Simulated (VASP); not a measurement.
# InCuO3 (R3m) in VASP: single point with PBEsol

Aim: the single point of InCuO3 with PBEsol.

Program: VASP 6.6.1. These are calculated values, not measurements. Logs are shortened: lines on timing, memory, paths and dates and some standing lists are left out, and cuts for length are marked.

### Step 1. The cell of the first run

The structure is trigonal, space group R3m (No. 160). Conventional cell: a = 3.447 Å, b = 3.447 Å, c = 17.122 Å, α = 90.00°, β = 90.00°, γ = 120.00°. Within 2.9 Å of In (site symmetry 3m) lie 7 O at 2.18 to 2.65 Å. Within 2.5 Å of Cu (site symmetry 3m) lie 5 O at 1.86 to 1.99 Å. O (site symmetry 3m) has 1 Cu at 1.86 Å and 3 In at 2.18 Å within 2.5 Å. Within 2.5 Å of O (site symmetry 3m) lie 1 Cu at 1.88 Å and 3 In at 2.26 Å. Within 2.7 Å of O (site symmetry 3m) lie 3 Cu at 1.99 Å and 1 In at 2.65 Å and 3 O at 2.65 Å.

### Step 2. Single point, PBEsol

The input, INCAR:

```
SYSTEM = InCuO3
PREC = Accurate
ENCUT = 520
EDIFF = 1E-6
ISMEAR = -1
SIGMA = 0.05
LREAL = .FALSE.
LASPH = .TRUE.
NELM = 60
ALGO = Normal
ISIF = 2
LWAVE = .FALSE.
LCHARG = .FALSE.
GGA = PS
NBANDS = 29
```

The input, KPOINTS:

```
Automatic mesh
0
G
  8 8 8
  0 0 0
```

The input, POSCAR:

```
InCuO3
1.0
    1.7236670000      0.9951600000      5.7071870000
   -1.7236670000      0.9951600000      5.7071870000
    0.0000000000     -1.9903190000      5.7071870000
In Cu O
1 1 3
Direct
    0.5021690000      0.5021690000      0.5021690000
    0.9969470000      0.9969470000      0.9969470000
    0.8880900000      0.8880900000      0.8880900000
    0.1065880000      0.1065880000      0.1065880000
    0.6566720000      0.6566720000      0.6566720000
```

Potentials or basis: VASP PAW PBE potentials, release 64 (In_d, Cu, O).

Command:

```
> cat potpaw_PBE.64/In_d/POTCAR potpaw_PBE.64/Cu/POTCAR potpaw_PBE.64/O/POTCAR > POTCAR
> mpirun -np 1 vasp_std > vasp.out
```

OUTCAR:

```text
SYSTEM = InCuO3
   PREC = Accurate
   ENCUT = 520
   EDIFF = 1E-6
   ISMEAR = -1
   LREAL = .FALSE.
   LASPH = .TRUE.
   NELM = 60
   ISIF = 2
   GGA = PS

 ion  position               nearest neighbor table
   1  0.502  0.502  0.502-   3 2.18   3 2.18   3 2.18   4 2.26   4 2.26   4 2.26   5 2.65   2 3.41
                             2 3.41   2 3.41
   2  0.997  0.997  0.997-   3 1.86   4 1.88   5 1.99   5 1.99   5 1.99   1 3.41   1 3.41   1 3.41

   3  0.888  0.888  0.888-   2 1.86   1 2.18   1 2.18   1 2.18
   4  0.107  0.107  0.107-   2 1.88   1 2.26   1 2.26   1 2.26
   5  0.657  0.657  0.657-   2 1.99   2 1.99   2 1.99   1 2.65

  LATTYP: Found a trigonal (rhomboedric) cell.
 ALAT       =     6.0442828198
 COS(alpha) =     0.8373525630

  Lattice vectors:

 A1 = (   1.7236670000,   0.9951600000,   5.7071870000)
 A2 = (  -1.7236670000,   0.9951600000,   5.7071870000)
 A3 = (   0.0000000000,  -1.9903190000,   5.7071870000)

Analysis of symmetry for initial positions (statically):
=====================================================================
 Subroutine PRICEL returns:
 Original cell was already a primitive cell.

 Routine SETGRP: Setting up the symmetry group for a
 trigonal (rhombohedral) supercell.

 Subroutine GETGRP returns: Found  6 space group operations
 (whereof  6 operations were pure point group operations)
 out of a pool of 12 trial point group operations.

The static configuration has the point symmetry C_3v.

Analysis of symmetry for dynamics (positions and initial velocities):
=====================================================================
 Subroutine PRICEL returns:
 Original cell was already a primitive cell.

 Routine SETGRP: Setting up the symmetry group for a
 trigonal (rhombohedral) supercell.

 Subroutine GETGRP returns: Found  6 space group operations
 (whereof  6 operations were pure point group operations)
 out of a pool of 12 trial point group operations.

The dynamic configuration has the point symmetry C_3v.

 Subroutine INISYM returns: Found  6 space group operations
 (whereof  6 operations are pure point group operations),
 and found     1 'primitive' translations

----------------------------------------------------------------------------------------
[... 91 lines left out ...]
   ISTART =      0    job   : 0-new  1-cont  2-samecut
   ICHARG =      2    charge: 1-file 2-atom 10-const
   ISPIN  =      1    spin polarized calculation?
   LNONCOLLINEAR =      F non collinear calculations
   LSORBIT =      F    spin-orbit coupling
   LASPH  =      T    aspherical Exc in radial PAW
   ENCUT  =  520.0 eV  38.22 Ry    6.18 a.u.  11.24 11.24 11.24*2*pi/ulx,y,z
   NELM   =     60;   NELMIN=  2; NELMDL= -5     # of ELM steps
   EDIFF  = 0.1E-05   stopping-criterion for ELM
   LREAL  =      F    real-space projection
   EDIFFG = 0.1E-04   stopping-criterion for IOM
   NSW    =      0    number of steps for IOM
   IBRION =     -1    ionic relax: 0-MD 1-quasi-New 2-CG
   NFREE  =      0    steps in history (QN), initial steepest desc. (CG)
   ISIF   =      2    stress and relaxation
   ISYM   =      2    0-nonsym 1-usesym 2-fastsym
   POTIM  = 0.5000    time-step for ionic-motion
   TEBEG  =    0.0;   TEEND  =   0.0 temperature during run
   PSTRESS=    0.0 pullay stress
   NELECT =      42.0000    total number of electrons
   NUPDOWN=      -1.0000    fix difference up-down
   EMIN   =  10.00;   EMAX   =-10.00  energy-range for DOS
   EFERMI =   0.00;   METHOD = LEGACY
   ISMEAR =    -1;   SIGMA  =   0.05  broadening in eV -4-tet -1-fermi 0-gaus
   EFERMI_NEDOS =   21; number of points for ismear=-14 and -15
   IALGO  =     38    algorithm
   IMIX   =      4    mixing-type and parameters
     AMIX     =   0.40;   BMIX     =  1.00
     AMIX_MAG =   1.60;   BMIX_MAG =  1.00
  volume/ion in A,a.u.               =      11.75        79.28
  Fermi-wavevector in a.u.,A,eV,Ry     =   1.463923  2.766412 29.158227  2.143069
  Thomas-Fermi vector in A             =   2.579960
   LORBIT       =      0    0 simple, 1 ext, 2 COOP (PROOUT), +10 PAW based schemes
   GGA     = PS    functional components
   LHFCALC =     F    Hartree Fock is set to
   AEXX    =    0.0000 exact exchange contribution
   IVDW    =     0    specifies the selected vdW correction
   LEPSILON=     F    determine dielectric tensor
   LRPA    =     F    only Hartree local field effects (RPA)
 non-spin polarized calculation
  energy-cutoff  :      520.00
  volume of cell :       58.74
 maximum number of plane-waves:      1604
 NGX is ok and might be reduce to    48
   NGX = 23   NGY = 23   NGZ = 23

 number of electron      41.9999999 magnetization

 Free energy of the ion-electron system (eV)
  ---------------------------------------------------
  ext. energy  EPLUGINS =         0.00000000
  ---------------------------------------------------
  free energy    TOTEN  =       -27.90827124 eV

  energy without entropy =      -27.89044285  energy(sigma->0) =      -27.89935704

 E-fermi :   5.2454     XC(G=0): -11.4436

 val. band max:        5.2390352145   @ k =   0.1250   0.1250   0.0000
 cond. band min:       5.2507918007   @ k =   0.2500   0.1250   0.0000
 fundamental gap:      0.0117565862
 Fermi energy:         5.2453771001

 k-point     1 :       0.0000    0.0000    0.0000
  band No.  band energies     occupation
      1     -13.9026      2.00000
      2     -12.3120      2.00000
      3     -11.9454      2.00000
      4      -8.3605      2.00000
      5      -8.3605      2.00000
      6      -8.0981      2.00000
[... 757 lines left out ...]
     28      16.4734      0.00000
     29      17.7713      0.00000

 [... further k-points ...]
[... 5 lines left out ...]
  --------------------------------------------------------------------------------------
  -------------------------------------------------------------------------------------
  Total       -2.2821835     -2.2821838     -2.2385418      0.0000000     -0.0000001      0.0000000
  in kB      -62.2503300    -62.2503376    -61.0599296      0.0000000     -0.0000036      0.0000000
  external PRESSURE =     -61.8535324 kB  Pullay stress =       0.0000000 kB

 VOLUME and BASIS-vectors are now :
 -----------------------------------------------------------------------------
  energy-cutoff  :      520.00
  volume of cell :       58.74
      direct lattice vectors                 reciprocal lattice vectors
     1.723667000  0.995160000  5.707187000     0.290079232  0.167477313  0.058405880
    -1.723667000  0.995160000  5.707187000    -0.290079232  0.167477313  0.058405880
     0.000000000 -1.990319000  5.707187000     0.000000000 -0.334954625  0.058405909

 POSITION                                       TOTAL-FORCE (eV/Angst)
 -----------------------------------------------------------------------------------
      0.00000      0.00000      8.59792         0.000000      0.000000      0.021050
      0.00000      0.00000     17.06929         0.000000      0.000000      0.067098
      0.00000      0.00000     15.20549         0.000000     -0.000000     -0.043866
      0.00000      0.00000      1.82495         0.000000     -0.000000     -0.025486
      0.00000      0.00000     11.24325         0.000000     -0.000000     -0.018796
 -----------------------------------------------------------------------------------
    total drift:                                0.000000      0.000001      0.001011

  FREE ENERGIE OF THE ION-ELECTRON SYSTEM (eV)
  ---------------------------------------------------
  free  energy   TOTEN  =       -27.9082712386 eV

  energy  without entropy=      -27.8904428503  energy(sigma->0) =      -27.89935704
```

stdout:

```text
POSCAR found type information on POSCAR InCuO
 POSCAR found :  3 types and       5 ions
 scaLAPACK will be used
 -----------------------------------------------------------------------------
|                                                                             |
|                                                                             |
|     You enforced a specific xc type in the INCAR file but a different       |
|     I HOPE YOU KNOW WHAT YOU ARE DOING!                                     |
|                                                                             |
 -----------------------------------------------------------------------------

 LDA part: xc-table for (Slater+PW92), standard interpolation
 POSCAR, INCAR and KPOINTS ok, starting setup
 FFT: planning ... GRIDC
 FFT: planning ... GRID_SOFT
 FFT: planning ... GRID
 WAVECAR not read
 entering main loop
```

Run time: 7.9 min. Hardware: 1 thread of Intel Xeon 8259CL, shared host; peak memory 0.39 GiB.

What came out:

```yaml
Free_energy: -27.9083 eV
Pressure: -6.2 GPa
Largest_force: 0.067 eV/Å
Band_gap_on_the_k_mesh: zero (bands 21 and 22 overlap by 0.34 eV)
```

Forces in eV/Å, atoms in the order of the input:
```
In   0.000  0.000  0.021
Cu   0.000  0.000  0.067
O    0.000  0.000 -0.044
O    0.000  0.000 -0.025
O    0.000  0.000 -0.019
```

Stress tensor (GPa, compression positive):
```
-6.23  0.00  0.00
 0.00 -6.23  0.00
 0.00  0.00 -6.11
```

Caveat: the cell stands under tension; the PAW data sets were made with another functional, which shifts forces and pressure a little; spin-orbit coupling is left out, which moves the levels of the heavy elements; semilocal functionals often make such compounds metallic where correlation or magnetic order opens a gap, which also shifts bond lengths.
